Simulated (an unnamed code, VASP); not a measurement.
# HfS2 in two plane-wave programs

Wanted: the spread between two codes on one cell, functional and k mesh. Of the first pair: The structure shown is the start of the unnamed-code relaxation below; VASP solves that cell, so the two are compared at the walk's first step.

Method: plane waves, with VASP 6.6.1 beside it; LDA, in the unnamed code.

## 1. Set-up

The structure is trigonal, space group P-3m1 (No. 164). The conventional cell has a = 3.542 Å, b = 3.542 Å, c = 5.654 Å, α = 90.00°, β = 90.00°, γ = 120.00°. Hf has 6 S at 2.50 Å nearest. Nearest to S lie 3 Hf at 2.50 Å. Farther neighbours and most contacts between anions are not listed.

## 2. The unnamed code: relaxation, LDA

The unnamed code runs on its PAW soft_1 files.

The two programs are compared at the cell with which this relaxation starts, whose forces are those of its first step.

input.yaml reads:

```yaml
crystal:
  lattice:
    - [3.5418210209, 0.0, 0.0]
    - [-1.7709105105, 3.0673069797, 0.0]
    - [0.0, 0.0, 5.6537399982]
  atoms:
    - { symbol: Hf, position: [0.0, 0.0, 0.0] }
    - { symbol: S, position: [0.6666666667, 0.3333333333, 0.7454739551] }
    - { symbol: S, position: [0.3333333333, 0.6666666667, 0.2545260449] }
kpoints:
  mp_grid: { grid: [6, 6, 4] }
hamiltonian:
  xc: lda
  pseudopotentials: { kind: paw, paw: { folder: soft_1 }, xc_functional: pbe }
scf:
  occupations: { method: fixed }
output:
  forces: true
  stress: true
  eigenvalues: true
basis:
  ecutwfc: 260.0
relax:
  adjacent_minimum: "off"
  f_tol: 0.001
  max_steps: 60
  cell: { stress_tol: 0.01, fix: [volume] }
```

Command:

```console
$ dft run input.yaml --threads 4 --pin off --max-ram 8192MiB --backend cpu --events-out ev --progress --plain --runs-dir out
```

Numbers of over 12 decimals in the logs are rounded to 6 here.

The program printed:

```text
Warning: basis.ecutwfc = 260 eV is below the records' recommended 420 eV, and the density's cutoff is lower with it unless basis.ecutrho_ratio is high enough to keep the records' density cutoff: compare with a run at a higher cutoff
Engine: dft, x86_64-unknown-linux-gnu
Pseudopotentials: kind: paw
Pseudopotential: Hf, paw, valence charge 26, recommended cutoff 420 eV (normal), soft_1/Hf.paw
Pseudopotential: S, paw, valence charge 6, recommended cutoff 420 eV (normal), soft_1/S.paw
Functional definition: SPW92
  exchange = slater_x
  correlation = pw_c
Crystal: 3 atoms, lattice volume = 61.421 Å³
Basis set: ecut = 260 eV, 579 PW (Γ)
Bands: 23, of which v1, the nominal top of the filled ones, is band 19 counted from 1 (18 counted from 0)
Symmetry: 12 space group operations
Space group: P-3m1 (ITA 164), of the structure as read, at distance tolerance 3.9e-5 Å
k-points: 24 of 144
Non-local potential: Hf, projectors of the file, l = 0: 3, l = 1: 2, l = 2: 2, l = 3: 3
Non-local potential: S, projectors of the file, l = 0: 2, l = 1: 2, l = 2: 1
PAW form: soft (Blöchl's): semilocal exchange-correlation on the pseudo side does not see the compensation charge
PAW frozen core: Hf, regenerated for the run's functional, and the local potential with it (the file was generated under x = pbe(κ = 0.804, μ = 0.219515), c = pbe(β = 0.066725))
PAW frozen core: S, regenerated for the run's functional, and the local potential with it (the file was generated under x = pbe(κ = 0.804, μ = 0.219515), c = pbe(β = 0.066725))
PAW one-centre angular grid: Hf, 590 points (default); XC on 64 Gauss nodes
PAW one-centre angular grid: S, 110 points (default); XC on 64 Gauss nodes
Initial density: superposition of atomic densities (chi_scale 0.1, normalization cell, long waves kept (reshape's long-wave potential 0.06 eV rms))
Initial wavefunctions: pseudopotential atomic-orbital guess
Functional: x = slater, c = lda
SCF iter   1: F=—  HF=-17222.628768 eV  |F-HF|=—  |Δ(HF+E_count)|=         —  Δρ=6.66e-2  dr2=9.13e0  ethr=3.10e-3  ⟨swp⟩=4.8  Hψ=2136  notcnv=0  defer=33
preconditioner: auto → Resta (q_TF=auto, 2.518 Å⁻¹)  ε∞=5.3  [insulator: Δε(μ)=0.088 eV  Ē_g=12.504 eV  n_scr=22 (ndim 8)  ℏωp=26.0 eV  f_vac=0.010  ε∞_Penn≈5.3]
SCF iter   2: F=—  HF=-17220.812379 eV  |F-HF|=—  |Δ(HF+E_count)|=    1.82e0  Δρ=2.54e-2  dr2=7.46e-1  ethr=3.10e-3  ⟨swp⟩=3.0  Hψ=978  notcnv=0  defer=37
SCF iter   3: F=—  HF=-17220.537122 eV  |F-HF|=—  |Δ(HF+E_count)|=   2.75e-1  Δρ=1.06e-2  dr2=1.12e-1  ethr=1.96e-3  ⟨swp⟩=2.0  Hψ=738  notcnv=0  defer=40
SCF iter   4: F=—  HF=-17220.502651 eV  |F-HF|=—  |Δ(HF+E_count)|=   3.45e-2  Δρ=2.89e-3  dr2=5.39e-3  ethr=2.96e-4  ⟨swp⟩=2.0  Hψ=753  notcnv=0  defer=44
SCF iter   5: F=—  HF=-17220.502522 eV  |F-HF|=—  |Δ(HF+E_count)|=   1.29e-4  Δρ=6.65e-4  dr2=3.71e-4  ethr=1.42e-5  ⟨swp⟩=2.9  Hψ=957  notcnv=0  defer=45
SCF iter   6: F=—  HF=-17220.502546 eV  |F-HF|=—  |Δ(HF+E_count)|=   2.33e-5  Δρ=1.68e-4  dr2=2.39e-5  ethr=9.77e-7  ⟨swp⟩=2.0  Hψ=688  notcnv=0  defer=35
SCF iter   7: F=—  HF=-17220.502546 eV  |F-HF|=—  |Δ(HF+E_count)|=   9.27e-7  Δρ=5.79e-5  dr2=2.93e-6  ethr=6.28e-8  ⟨swp⟩=2.0  Hψ=978  notcnv=0  defer=21
SCF iter   8: F=-17220.502547 eV  HF=-17220.502547 eV  |F-HF|=1.92e-8  |Δ(HF+E_count)|=   2.62e-7  Δρ=8.72e-6  dr2=6.67e-8  ethr=2.63e-10  ⟨swp⟩=7.4  Hψ=3003  notcnv=0
SCF 1 converged in 8 iterations: F = -17220.502547 eV  dr2 = 6.67e-8
  greatest PAW one-centre occupation: 0.999 electrons in one spin orbital (limit 2), on the Hf atom at site 0 (counted from 0), in its partial waves of l = 0
relax step   1: F+E_penalty+E_count = -17220.50254678 eV  Δ(F+E_penalty+E_count) = +0.000e0 eV  max|allowed force component| = 1.961e-1 eV/Å  Δτ_max = 0.0000 Å  P = +1.695 GPa  Ω = 61.421 Å³  fix = [volume]  reactions: volume +1.695 GPa  (8 SCF iters, dr2 threshold 1.00e-7 eV, accepted)
[...]
relax step  10: F+E_penalty+E_count = -17220.50608091 eV  Δ(F+E_penalty+E_count) = +2.017e-5 eV  max|allowed force component| = 1.048e-4 eV/Å  Δτ_max = 0.0000 Å  P = +0.424 GPa  Ω = 61.421 Å³  fix = [volume]  reactions: volume +0.424 GPa  stress off target by 2.71e-2 GPa on what of the cell is left free  SCF on the basis re-selected at this cell (its energy is not comparable with the rows above)  (7 SCF iters)
[...]
relax step  11: F+E_penalty+E_count = -17220.50607357 eV  Δ(F+E_penalty+E_count) = +7.337e-6 eV  max|allowed force component| = 3.711e-6 eV/Å  Δτ_max = 0.0001 Å  P = +0.416 GPa  Ω = 61.421 Å³  energy of the carried Pulay correction = -8.838e-6 eV  fix = [volume]  reactions: volume +0.416 GPa  (4 SCF iters, dr2 threshold 1.84e-9 eV, accepted)
[...]
relax step  12: F+E_penalty+E_count = -17220.50465653 eV  Δ(F+E_penalty+E_count) = +1.417e-3 eV  max|allowed force component| = 3.469e-4 eV/Å  Δτ_max = 0.0000 Å  P = +0.420 GPa  Ω = 61.421 Å³  fix = [volume]  reactions: volume +0.420 GPa  stress off target by 5.78e-3 GPa on what of the cell is left free  SCF on the basis re-selected at this cell (its energy is not comparable with the rows above)  (7 SCF iters)
basis re-selected at this cell: Δ(F+E_penalty+E_count) = +1.417e-3 eV, ΔP = +0.004 GPa vs the last step (what re-selecting the basis moved, of the pressure what is left beyond the Pulay correction that the steps carried, after the strain that the cell walked since its last selection, with what the two solves' SCF thresholds leave and, on support functions, any second-order correction that the steps lacked; it is no m [...]
SCF converged after 7 iterations
Free energy (F): -17220.504657 eV
Harris-Foulkes:  -17220.504657 eV  (|F-HF|=0.00e0)
Internal energy: -17220.504657 eV  (E = F + TS)
E sigma→0 (E₀):  -17220.504657 eV
Fermi energy:    9.817594 eV
--- Per-component energies (eV) ---
  E_band       = -218.480919
  E_kinetic    = 623.616685
  E_local      = -9107.948124  (includes V_loc(G=0)·N_el)
  E_nonlocal   = 172.635526
  E_hartree    = 4333.096820
  E_xc         = -441.899589
  E_vxc        = -422.265922  (∫ρ·V_xc dr)
  E_paw        = -8637.155046  (= ΣΔE_a)
  E_vpaw       = -150.712955  (= ΣTr[D̂ρ^β])
  E_aug_tail   = 0.000224  (compensation charges beyond the density's cutoff)
  E_ewald      = -4165.614637
  E_core_change = 2.763483  (= ΣΔE_core)
  E_smearing   = -0.000000  (= −TS)
  E_closure    = 0.000000  (closes the sum)
  Σ components = -17220.504657   (vs F -17220.504657, Δ=0.00e0)
--- Forces (eV/Å), atoms counted from 1 ---
  atom   1  Hf     0.00000000    -0.00000000     0.00000000
  atom   2  S      0.00000000     0.00000000     0.00034686
  atom   3  S     -0.00000000    -0.00000000    -0.00034686
  max |Σ_I F_I| component: 1.85e-17 eV/Å
--- Stress (GPa, compression-positive) ---
        0.422936       0.000000       0.000000
        0.000000       0.422936       0.000000
        0.000000       0.000000       0.414265
  P = ⅓ Tr σ = 0.4200 GPa (4.200 kbar)
--- Band table (eV; the first three rows and the last of 24) ---
  k-point 0: bands = [... 15 lower, 6.6061, 9.5750, 9.5750, 9.8176, 11.3290, 11.3290, 11.8577, 14.7581]
  k-point 1: bands = [... 15 lower, 6.6408, 8.6483, 9.4467, 9.4467, 11.2936, 11.2936, 12.1655, 15.0891]
  k-point 2: bands = [... 15 lower, 6.6773, 7.3036, 9.3259, 9.3259, 11.2604, 11.2604, 12.2610, 15.4753]
  k-point 23: bands = [... 15 lower, 5.6698, 6.9565, 7.6286, 7.6286, 12.2695, 12.6669, 12.6669, 16.0441]
--- Relaxed structure (8 steps of the walk, 7 accepted, 4 SCFs on fresh bases) ---
  F+E_penalty+E_count = -17220.50465653 eV   max|allowed force component| = 3.469e-4 eV/Å   (the final SCF, on the basis selected at the relaxed cell)
  cell:  # Å, volume = 61.4214 Å³
    - [3.553689, 2.8964275566701543e-11, 4.377550225153825e-19]
    - [-1.776845, 3.077585, -2.1887751126071575e-19]
    - [6.987798269948459e-19, 0, 5.616039]
  atoms:
    - { symbol: Hf, position: [0, 0, 2.0455173348722518e-19] }
    - { symbol: S, position: [0.666667, 0.333333, 0.742355] }
    - { symbol: S, position: [0.333333, 0.666667, 0.257645] }
```

The job ended after 12 s (4 threads of Intel Xeon at 2.50GHz (Skylake/Cascade Lake), shared host; peak memory 0.34 GiB).

The column dr2 measures how far the density is from self-consistency, as an energy; F and HF (Harris–Foulkes) agree once it is small.

## 3. VASP: single point, LDA, start cell, pair 1

The same cell, functional (in two slightly different forms) and mesh now go to VASP, with its own data sets.

Lines of VASP's logs that name or quote its potential files are left out.

INCAR reads:

```
SYSTEM = HfS2
PREC = Accurate
ENCUT = 400
EDIFF = 1E-06
NELM = 120
ISMEAR = 0
SIGMA = 0.01
LREAL = .FALSE.
ALGO = Normal
GGA = PW92
NBANDS = 17
LASPH = .TRUE.
LORBIT = 11
LWAVE = .FALSE.
LCHARG = .FALSE.
ISIF = 2
GGA_COMPAT = .FALSE.
EFERMI = MIDGAP
KPAR = 2
```

POSCAR reads:

```
HfS2
1.0
    3.5418210000      0.0000000000      0.0000000000
   -1.7709110000      3.0673070000      0.0000000000
    0.0000000000      0.0000000000      5.6537400000
Hf S
1 2
Direct
    0.0000000000      0.0000000000      0.0000000000
    0.6666666667      0.3333333333      0.7454739694
    0.3333333333      0.6666666667      0.2545260306
```

KPOINTS reads:

```
Automatic mesh
0
Gamma
6 6 4
0 0 0
```

The projector-augmented-wave data sets are Hf_pv and S (LDA family, release 64).

Command:

```console
$ mpirun -np 2 vasp_std
```

The program printed:

```text
[banner, memory and clock lines left out]
running    2 mpi-ranks, on    1 nodes
 distrk:  each k-point on    1 cores,    2 groups
 distr:  one band on    1 cores,    1 groups

 POSCAR found type information on POSCAR HfS
 POSCAR found :  2 types and       3 ions
|                                                                             |
|               ----> ADVICE to this user running VASP <----                  |
|                                                                             |
|     You enforced a specific xc type in the INCAR file but a different       |
|     [... a line on the potential file left out ...]
|     I HOPE YOU KNOW WHAT YOU ARE DOING!                                     |
|                                                                             |

 LDA part: xc-table for (Slater(with rela. corr.)+PW92), standard interpolation
 POSCAR, INCAR and KPOINTS ok, starting setup
 FFT: planning ... GRIDC
 FFT: planning ... GRID_SOFT
 FFT: planning ... GRID
 WAVECAR not read
 entering main loop
       N       E                     dE             d eps       ncg     rms          rms(c)
DAV:   1     0.767382772196E+02    0.76738E+02   -0.96796E+03   824   0.950E+02
DAV:   2    -0.224336340307E+02   -0.99172E+02   -0.96771E+02  1073   0.222E+02
DAV:   3    -0.264635155872E+02   -0.40299E+01   -0.40206E+01  1065   0.405E+01
DAV:   4    -0.265086178720E+02   -0.45102E-01   -0.45079E-01  1157   0.492E+00
DAV:   5    -0.265094664407E+02   -0.84857E-03   -0.84845E-03  1133   0.624E-01    0.560E+01
DAV:   6    -0.249862729099E+02    0.15232E+01   -0.42663E+00   944   0.100E+01    0.401E+01
DAV:   7    -0.249113195692E+02    0.74953E-01   -0.15398E+00  1050   0.717E+00    0.321E+00
DAV:   8    -0.248560735843E+02    0.55246E-01   -0.22773E-01   956   0.285E+00    0.194E+00
DAV:   9    -0.248522896153E+02    0.37840E-02   -0.33461E-02  1100   0.106E+00    0.613E-01
DAV:  10    -0.248524392420E+02   -0.14963E-03   -0.28525E-03   952   0.297E-01    0.279E-01
DAV:  11    -0.248524712725E+02   -0.32030E-04   -0.21948E-04  1077   0.943E-02    0.326E-01
DAV:  12    -0.248524369318E+02    0.34341E-04   -0.11909E-04   981   0.623E-02    0.257E-02
DAV:  13    -0.248524375786E+02   -0.64677E-06   -0.80819E-06  1086   0.177E-02
   1 F= -.24852438E+02 E0= -.24852438E+02  d E =0.000000E+00
```

Parts of OUTCAR (step 3):

```text
ion  position               nearest neighbor table
   1  0.000  0.000  0.000-   2 2.50   3 2.50   2 2.50   3 2.50   2 2.50   3 2.50
   2  0.667  0.333  0.745-   1 2.50   1 2.50   1 2.50
   3  0.333  0.667  0.255-   1 2.50   1 2.50   1 2.50

  LATTYP: Found a hexagonal cell.
 ALAT       =     3.5418210000
 C/A-ratio  =     1.5962805574

 Subroutine GETGRP returns: Found 12 space group operations
 (whereof 12 operations were pure point group operations)

The static configuration has the point symmetry D_3d.

 Found     24 irreducible k-points:

   k-points           NKPTS =     24   k-points in BZ     NKDIM =     24   number of bands    NBANDS=     17

   dimension x,y,z NGX =    24 NGY =   24 NGZ =   40
   dimension x,y,z NGXF=    48 NGYF=   48 NGZF=   80

   ENCUT  =  400.0 eV  29.40 Ry    5.42 a.u.   5.78  5.78  9.22*2*pi/ulx,y,z

   NELECT =      22.0000    total number of electrons

 k-points in reciprocal lattice and weights: Automatic mesh
   0.00000000  0.00000000  0.00000000       0.007
   0.16666667  0.00000000  0.00000000       0.042
   0.33333333  0.00000000  0.00000000       0.042
   0.50000000  0.00000000  0.00000000       0.021
   0.16666667  0.16666667  0.00000000       0.042
   0.33333333  0.16666667  0.00000000       0.083
   0.33333333  0.33333333  0.00000000       0.014
   0.00000000  0.00000000  0.25000000       0.014
   0.16666667  0.00000000  0.25000000       0.042
[...]
0.33333333  0.16666667  0.50000000       0.083
   0.33333333  0.33333333  0.50000000       0.014

 average (electrostatic) potential at core
       1 -38.4744       2 -87.0329       3 -87.0329

 E-fermi :   4.4687

 k-point     1 :       0.0000    0.0000    0.0000
  band No.  band energies     occupation
    ...
      7       1.0890      2.00000
      8       1.0890      2.00000
      9       4.0182      2.00000
     10       4.0182      2.00000
     11       4.1815      2.00000
     12       5.8560      0.00000
     13       5.8560      0.00000
     14       6.3994      0.00000
     15       9.3779      0.00000
     16       9.3779      0.00000
    ...

 k-point     2 :       0.1667    0.0000    0.0000
  band No.  band energies     occupation
    ...
      7       0.7723      2.00000
      8       1.2614      2.00000
      9       2.2525      2.00000
     10       3.3056      2.00000
     11       3.9754      2.00000
     12       5.6990      0.00000
     13       6.6784      0.00000
     14       6.9034      0.00000
     15       9.1168      0.00000
     16       9.4673      0.00000
    ...

 k-point     3 :       0.3333    0.0000    0.0000
  band No.  band energies     occupation
    ...
      7       0.3728      2.00000
      8       0.8641      2.00000
      9       1.4482      2.00000
     10       2.6973      2.00000
     11       2.7448      2.00000
     12       5.1729      0.00000
     13       7.6053      0.00000
     14       7.8745      0.00000
     15      10.2393      0.00000
     16      10.2620      0.00000
    ...

  Total        0.5314601      0.5314602      0.3606602     -0.0000001     -0.0000000      0.0000000
  in kB       13.8631397     13.8631400      9.4078233     -0.0000023     -0.0000000      0.0000000
  external PRESSURE =      12.3780343 kB  Pullay stress =       0.0000000 kB

  energy-cutoff  :      400.00
  volume of cell :       61.42
      direct lattice vectors                 reciprocal lattice vectors
     3.541821000  0.000000000  0.000000000     0.282340638  0.163009487  0.000000000
    -1.770911000  3.067307000  0.000000000     0.000000000  0.326018882  0.000000000
     0.000000000  0.000000000  5.653740000     0.000000000  0.000000000  0.176874069

 POSITION                                       TOTAL-FORCE (eV/Angst)
 -----------------------------------------------------------------------------------
      0.00000      0.00000      0.00000         0.000000      0.000000      0.000000
      1.77091      1.02244      4.21472        -0.000000      0.000000     -0.110166
     -0.00000      2.04487      1.43902         0.000000     -0.000000      0.110166
 -----------------------------------------------------------------------------------
    total drift:                                0.000000     -0.000000      0.000000

  FREE ENERGIE OF THE ION-ELECTRON SYSTEM (eV)
  ---------------------------------------------------
  free  energy   TOTEN  =       -24.8524375786 eV

  energy  without entropy=      -24.8524375786  energy(sigma->0) =      -24.85243758

 total charge
# of ion       s       p       d       tot
------------------------------------------
    1        0.323   6.587   1.565   8.476
    2        1.343   2.429   0.000   3.771
    3        1.343   2.429   0.000   3.771
--------------------------------------------------
tot          3.009  11.444   1.565  16.019

[... 3 further parts left out ...]
```

Harder data sets than Hf_pv exist (the GW ones), and pressures, volumes and forces can shift noticeably with them.

## 4. Comparison

Known differences besides the potentials themselves: fixed occupations in the unnamed code, narrow Gaussian smearing in VASP; the data sets hold 38 valence electrons in the unnamed code (on its PAW soft_1 files) and 22 in VASP; the cutoff is 260 eV in the unnamed code and 400 eV in VASP; VASP's log shows a relativistic correction to its local exchange, the unnamed code's none; the unnamed code's log warns that its cutoff lies below the recommended one. Total energies have different zeros and are not compared.

Forces (eV/Å; atoms numbered as in POSCAR):

```tsv
atom	unnamed code x, y, z	VASP x, y, z
Hf1	0.000, 0.000, 0.000	0.000, 0.000, 0.000
S2	0.000, 0.000, -0.196	0.000, 0.000, -0.110
S3	0.000, 0.000, 0.196	0.000, 0.000, 0.110
```

The forces differ by 40 meV/Å r.m.s., which is 78.0 % of the r.m.s. force of 0.052 eV/Å (both taken over all components).

## 5. What the set-up changes

Further runs change the set-up of one program: the unnamed code's method, potentials or start, or VASP's data sets, cutoff or form of LDA. The table gives that difference for each run.

```tsv
run	r.m.s. force difference (meV/Å)
as above	40
VASP with the data sets Hf_sv and S and a cutoff of 520 eV	32
```

## 6. The unnamed code: relaxation, LDA

The two programs are compared at the cell with which this relaxation starts, whose forces are those of its first step. The cell compared in this pair holds 63.29 Å³, against 61.42 Å³ for the pair before.

The structure compared here is the start of the unnamed-code relaxation; VASP solves that cell, so the two are compared at the walk's first step.

Changes to input.yaml since step 2:

```diff
@@ -2,5 +2,5 @@
   lattice:
-    - [3.5418210209, 0.0, 0.0]
-    - [-1.7709105105, 3.0673069797, 0.0]
-    - [0.0, 0.0, 5.6537399982]
+    - [3.5774195974, 0.0, 0.0]
+    - [-1.7887097987, 3.0981362513, 0.0]
+    - [0.0, 0.0, 5.7105653134]
   atoms:
```

Command:

```console
$ dft run input.yaml --threads 4 --pin off --max-ram 8192MiB --backend cpu --events-out ev --progress --plain --runs-dir out
```

The program printed:

```text
[...]
Crystal: 3 atoms, lattice volume = 63.292 Å³
Basis set: ecut = 260 eV, 603 PW (Γ)
Bands: 23, of which v1, the nominal top of the filled ones, is band 19 counted from 1 (18 counted from 0)
Symmetry: 12 space group operations
[...]
k-points: 24 of 144
[...]
k-point 23: bands = [... 15 lower, 5.1772, 6.6096, 7.1390, 7.1390, 11.7446, 12.2099, 12.2099, 15.4295]
--- Relaxed structure (9 steps of the walk, 9 accepted, 5 SCFs on fresh bases) ---
[...]
cell:  # Å, volume = 63.2921 Å³
    - [3.567753, 0.0, 0.0]
    - [-1.783877, 3.089765, 0]
    - [0.0, 0, 5.741552]
  atoms:
    - { symbol: Hf, position: [0, 0, 0] }
    - { symbol: S, position: [0.666667, 0.333333, 0.748500] }
    - { symbol: S, position: [0.333333, 0.666667, 0.251500] }
[key lines of the parts left out:]
SCF converged after 10 iterations
Free energy (F): -17220.507047 eV
Fermi energy:    9.199481 eV
P = ⅓ Tr σ = -0.4291 GPa (-4.291 kbar)
```

The job ended after 15 s (4 threads of Intel Xeon at 2.50GHz (Skylake/Cascade Lake), shared host; peak memory 0.35 GiB).

[end of part 1 of 2]

[Lines on the potential files, build, host, timing and source positions are cut from VASP's logs without a mark.]

[Logs are printed without paths, hosts, clocks, repeated set-up lines and the standing remarks that a program may print on its own settings, such as how far it seeks lower states.]

[Hosts, paths, dates, database ids (printed as entryN), source tags and the programs' standing remarks are cut or masked in the printed files.]

[VASP runs that did not converge can be left out without a line of their own.]
